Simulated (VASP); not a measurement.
# ZrIn3 (I4/mmm) in VASP: notebook, part 2 of 2

VASP 6.6.1.

**5. Single point, PBE**

INCAR reads:

```
SYSTEM = ZrIn3
PREC = Accurate
ENCUT = 400
EDIFF = 1E-6
ISMEAR = 0
SIGMA = 0.02
LREAL = .False.
LASPH = .True.
NELM = 100
ALGO = Normal
ISIF = 2
LWAVE = .False.
LCHARG = .False.
GGA = PE
ADDGRID = .False.
```

KPOINTS reads:

```
regular mesh
0
Gamma
  8 8 8
  0 0 0
```

POSCAR reads:

```
ZrIn3
1.0
   -2.1315156524      2.1315156524      4.9351089077
    2.1315156524     -2.1315156524      4.9351089077
    2.1315156524      2.1315156524     -4.9351089077
In Zr
3 1
Direct
    0.5000000000      0.5000000000      0.0000000000
    0.7500000000      0.2500000000      0.5000000000
    0.2500000000      0.7500000000      0.5000000000
    0.0000000000      0.0000000000      0.0000000000
```

Potentials or basis: VASP PAW PBE potentials, release 64 (In, Zr_sv).

Started as:

```bash
> cat potpaw_PBE.64/In/POTCAR potpaw_PBE.64/Zr_sv/POTCAR > POTCAR
> mpirun -np 1 vasp_std > vasp.out
```

OUTCAR:

```text
SYSTEM = ZrIn3
   PREC = Accurate
   ENCUT = 400
   EDIFF = 1E-6
   ISMEAR = 0
   LREAL = .False.
   LASPH = .True.
   NELM = 100
   ISIF = 2
   GGA = PE

 Found     59 irreducible k-points:

 Following reciprocal coordinates:
            Coordinates               Weight
  0.000000  0.000000  0.000000      1.000000
  0.125000  0.000000  0.000000      8.000000
  0.250000  0.000000  0.000000      8.000000
  0.375000  0.000000 -0.000000      8.000000
  0.500000  0.000000  0.000000      4.000000
  0.125000  0.125000  0.000000      8.000000
   k-points           NKPTS =     59   k-points in BZ     NKDIM =     59   number of bands    NBANDS=     14
   number of dos      NEDOS =    301   number of ions     NIONS =      4
   total plane-waves  NPLWV =  64000
   dimension x,y,z NGX =    40 NGY =   40 NGZ =   40
   dimension x,y,z NGXF=    80 NGYF=   80 NGZF=   80
   ions per type =               3   1
   NGX,Y,Z   is equivalent  to a cutoff of  11.50, 11.50, 11.50 a.u.
   NGXF,Y,Z  is equivalent  to a cutoff of  23.00, 23.00, 23.00 a.u.
 SYSTEM =  ZrIn3
   PREC   = accura    normal or accurate (medium, high low for compatibility)
   ISTART =      0    job   : 0-new  1-cont  2-samecut
   ICHARG =      2    charge: 1-file 2-atom 10-const
   ISPIN  =      1    spin polarized calculation?
   LNONCOLLINEAR =      F non collinear calculations
   LSORBIT =      F    spin-orbit coupling
   LASPH  =      T    aspherical Exc in radial PAW
   ENCUT  =  400.0 eV  29.40 Ry    5.42 a.u.   9.43  9.43  9.43*2*pi/ulx,y,z
   NELM   =    100;   NELMIN=  2; NELMDL= -5     # of ELM steps
   EDIFF  = 0.1E-05   stopping-criterion for ELM
   LREAL  =      F    real-space projection
   EDIFFG = 0.1E-04   stopping-criterion for IOM
   NSW    =      0    number of steps for IOM
   IBRION =     -1    ionic relax: 0-MD 1-quasi-New 2-CG
   NFREE  =      0    steps in history (QN), initial steepest desc. (CG)
   ISIF   =      2    stress and relaxation
   ISYM   =      2    0-nonsym 1-usesym 2-fastsym
   POTIM  = 0.5000    time-step for ionic-motion
   TEBEG  =    0.0;   TEEND  =   0.0 temperature during run
   PSTRESS=    0.0 pullay stress
   NELECT =      21.0000    total number of electrons
   NUPDOWN=      -1.0000    fix difference up-down
   EMIN   =  10.00;   EMAX   =-10.00  energy-range for DOS
   EFERMI =   0.00;   METHOD = LEGACY
   ISMEAR =     0;   SIGMA  =   0.02  broadening in eV -4-tet -1-fermi 0-gaus
   EFERMI_NEDOS =   21; number of points for ismear=-14 and -15
   IALGO  =     38    algorithm
   IMIX   =      4    mixing-type and parameters
     AMIX     =   0.40;   BMIX     =  1.00
     AMIX_MAG =   1.60;   BMIX_MAG =  1.00
  volume/ion in A,a.u.               =      22.42       151.31
  Fermi-wavevector in a.u.,A,eV,Ry     =   1.009028  1.906787 13.852609  1.018138
  Thomas-Fermi vector in A             =   2.141931
   LORBIT       =      0    0 simple, 1 ext, 2 COOP (PROOUT), +10 PAW based schemes
   GGA     = PE    functional components
   LHFCALC =     F    Hartree Fock is set to
   AEXX    =    0.0000 exact exchange contribution
   IVDW    =     0    specifies the selected vdW correction
   LEPSILON=     F    determine dielectric tensor
   LRPA    =     F    only Hartree local field effects (RPA)
 non-spin polarized calculation
 Gauss-broadening in eV      SIGMA  =   0.02
  energy-cutoff  :      400.00
  volume of cell :       89.69
 maximum number of plane-waves:      1645
 NGX is ok and might be reduce to    40
   NGX = 19   NGY = 19   NGZ = 19

 number of electron      21.0000000 magnetization

 Free energy of the ion-electron system (eV)
  ---------------------------------------------------
  ext. energy  EPLUGINS =         0.00000000
  ---------------------------------------------------
  free energy    TOTEN  =       -17.05712231 eV

  energy without entropy =      -17.05663713  energy(sigma->0) =      -17.05687972

 E-fermi :   6.9913     XC(G=0): -10.6531

 val. band max:        6.9800600842   @ k =   0.3750   0.1250   0.0000
 cond. band min:       6.9960029433   @ k =   0.1250   0.1250   0.0000
 fundamental gap:      0.0159428591
 Fermi energy:         6.9912807080

 k-point     1 :       0.0000    0.0000    0.0000
  band No.  band energies     occupation
      1     -42.0593      2.00000
      2     -20.1283      2.00000
      3     -20.1283      2.00000
      4     -20.0589      2.00000
      5      -2.6201      2.00000
      6       3.3291      2.00000
      7       4.4387      2.00000
      8       5.8242      2.00000
      9       5.8242      2.00000
     10       5.8669      2.00000
     11       7.0939      0.00000
     12       8.4197      0.00000
     13       8.9642      0.00000
     14       8.9642      0.00000

 k-point     2 :       0.1250    0.0000    0.0000
  band No.  band energies     occupation
      1     -42.0592      2.00000
      2     -20.1329      2.00000
      3     -20.1258      2.00000
      4     -20.0584      2.00000
      5      -2.4461      2.00000
      6       3.0992      2.00000
      7       4.4778      2.00000
      8       5.0978      2.00000
      9       5.7487      2.00000
     10       5.9545      2.00000
     11       7.5763      0.00000
     12       8.0311      0.00000
     13       8.5558      0.00000
     14       9.7317      0.00000

 k-point     3 :       0.2500    0.0000    0.0000
  band No.  band energies     occupation
      1     -42.0589      2.00000
      2     -20.1439      2.00000
      3     -20.1196      2.00000
      4     -20.0572      2.00000
      5      -1.9314      2.00000
      6       2.5164      2.00000
      7       3.5675      2.00000
      8       4.8562      2.00000
      9       5.8993      2.00000
     10       6.1823      2.00000
     11       6.9475      1.99804
     12       8.0881      0.00000
     13       9.1327      0.00000
     14       9.5716      0.00000

 k-point     4 :       0.3750    0.0000   -0.0000
  band No.  band energies     occupation
      1     -42.0587      2.00000
      2     -20.1549      2.00000
      3     -20.1133      2.00000
      4     -20.0560      2.00000
      5      -1.0998      2.00000
      6       1.3224      2.00000
      7       3.3198      2.00000
      8       4.1392      2.00000
      9       5.9748      2.00000
     10       6.4419      2.00000
     11       7.2173      0.00000
     12       8.4107      0.00000
     13       9.3152      0.00000
     14       9.8963      0.00000

 k-point     5 :       0.5000    0.0000    0.0000
  band No.  band energies     occupation
      1     -42.0586      2.00000
      2     -20.1595      2.00000
      3     -20.1108      2.00000
      4     -20.0556      2.00000
      5      -0.1203      2.00000
      6       0.1587      2.00000
      7       3.5414      2.00000
      8       3.6006      2.00000
      9       5.8300      2.00000
     10       6.6436      2.00000
     11       7.5297      0.00000
     12       8.7350      0.00000
     13       9.5038      0.00000
     14       9.6294      0.00000

 k-point     6 :       0.1250    0.1250    0.0000
  band No.  band energies     occupation
      1     -42.0590      2.00000
      2     -20.1328      2.00000
      3     -20.1288      2.00000
      4     -20.0582      2.00000
      5      -2.2208      2.00000
      6       2.6229      2.00000
      7       4.3812      2.00000
      8       5.1779      2.00000
      9       5.6933      2.00000
     10       5.8059      2.00000
     11       6.9960      0.73845
     12       8.7151      0.00000
     13       9.1151      0.00000
     14       9.2282      0.00000

 [... further k-points ...]

------------------------ aborting loop because EDIFF is reached ----------------------------------------

  FORCE on cell =-STRESS in cart. coord.  units (eV):
  Direction    XX          YY          ZZ          XY          YZ          ZX
  --------------------------------------------------------------------------------------
  -------------------------------------------------------------------------------------
  Total        1.1913822      1.1913822      0.8884983      0.0000000      0.0000000      0.0000000
  in kB       21.2827572     21.2827572     15.8720642      0.0000000      0.0000000      0.0000000
  external PRESSURE =      19.4791928 kB  Pullay stress =       0.0000000 kB

 VOLUME and BASIS-vectors are now :
 -----------------------------------------------------------------------------
  energy-cutoff  :      400.00
  volume of cell :       89.69
      direct lattice vectors                 reciprocal lattice vectors
    -2.131515652  2.131515652  4.935108908     0.000000000  0.234574867  0.101314887
     2.131515652 -2.131515652  4.935108908     0.234574867  0.000000000  0.101314887
     2.131515652  2.131515652 -4.935108908     0.234574867  0.234574867  0.000000000

 POSITION                                       TOTAL-FORCE (eV/Angst)
 -----------------------------------------------------------------------------------
      0.00000      0.00000      4.93511        -0.000000      0.000000      0.000000
      0.00000      2.13152      2.46755         0.000000      0.000000     -0.000000
      2.13152      0.00000      2.46755         0.000000     -0.000000      0.000000
      0.00000      0.00000      0.00000        -0.000000      0.000000      0.000000
 -----------------------------------------------------------------------------------
    total drift:                               -0.000000     -0.000000      0.000000

  FREE ENERGIE OF THE ION-ELECTRON SYSTEM (eV)
  ---------------------------------------------------
  free  energy   TOTEN  =       -17.0571223089 eV

  energy  without entropy=      -17.0566371273  energy(sigma->0) =      -17.05687972
```

OSZICAR:

```text
N       E                     dE             d eps       ncg     rms          rms(c)
DAV:   1     0.107421974924E+03    0.10742E+03   -0.78320E+03  1700   0.103E+03
DAV:   2    -0.114034483829E+02   -0.11883E+03   -0.11711E+03  2048   0.246E+02
DAV:   3    -0.176798612496E+02   -0.62764E+01   -0.61744E+01  3024   0.485E+01
DAV:   4    -0.178164097394E+02   -0.13655E+00   -0.13634E+00  2194   0.688E+00
DAV:   5    -0.178193820039E+02   -0.29723E-02   -0.29721E-02  2672   0.834E-01    0.112E+01
DAV:   6    -0.171859155062E+02    0.63347E+00   -0.30289E+00  2084   0.940E+00    0.484E+00
DAV:   7    -0.170945715121E+02    0.91344E-01   -0.17198E-01  2088   0.235E+00    0.229E+00
DAV:   8    -0.170580875064E+02    0.36484E-01   -0.44425E-02  2020   0.137E+00    0.390E-01
DAV:   9    -0.170573380294E+02    0.74948E-03   -0.53258E-03  2480   0.428E-01    0.187E-01
DAV:  10    -0.170571272540E+02    0.21078E-03   -0.10395E-03  2164   0.215E-01    0.745E-02
DAV:  11    -0.170571225799E+02    0.46741E-05   -0.67651E-05  2108   0.542E-02    0.231E-02
DAV:  12    -0.170571223089E+02    0.27095E-06   -0.90548E-06  2324   0.209E-02
   1 F= -.17057122E+02 E0= -.17056880E+02  d E =-.485182E-03
```

Wall time 50 s (1 thread of Intel Xeon Platinum 8488C (Sapphire Rapids), shared host); peak memory 0.26 GiB.

The run converged, but some of its settings lie outside the range that counts as converged, so its numbers aren't taken as properties of the crystal.

Results:

| Property | Result |
| --- | --- |
| Free energy | -17.0571 eV |
| Pressure | 1.9 GPa |
| Band gap on the k mesh | none (metal or under the smearing width) |

**6. Single point, PBE**

Edit INCAR of step 5 so:

```diff
@@ -4,4 +4,4 @@
 EDIFF = 1E-6
-ISMEAR = 0
-SIGMA = 0.02
+ISMEAR = -5
+SIGMA = 0.2
 LREAL = .False.
```

KPOINTS is that of step 5.

POSCAR is that of step 5.

Potentials or basis: VASP PAW PBE potentials, release 64 (In, Zr_sv).

Started as:

```bash
> cat potpaw_PBE.64/In/POTCAR potpaw_PBE.64/Zr_sv/POTCAR > POTCAR
> mpirun -np 1 vasp_std > vasp.out
```

It took 58 s on 1 thread of Intel Xeon Platinum 8488C (Sapphire Rapids), shared host; peak memory 0.27 GiB.

These settings aren't checked as converged: the numbers below hold their error.

What came out:

```yaml
Free_energy: -17.0573 eV
Pressure: 1.9 GPa
Band_gap_on_the_k_mesh: none (metal or under the smearing width)
```

Caveat: tetrahedron occupations give inexact forces and stress in metals.

**7. For comparison**

An earlier run on the cell as given: functional PBE; potentials or basis VASP PAW PBE potentials, release 64 (In_d, Zr_sv); cutoff 520 eV; k mesh 9 × 9 × 9; occupations fermi-dirac, width 0.05 eV; no spin polarisation.

* Pressure: 1.6 GPa
* Band gap on the k mesh: none (metal or under the smearing width)
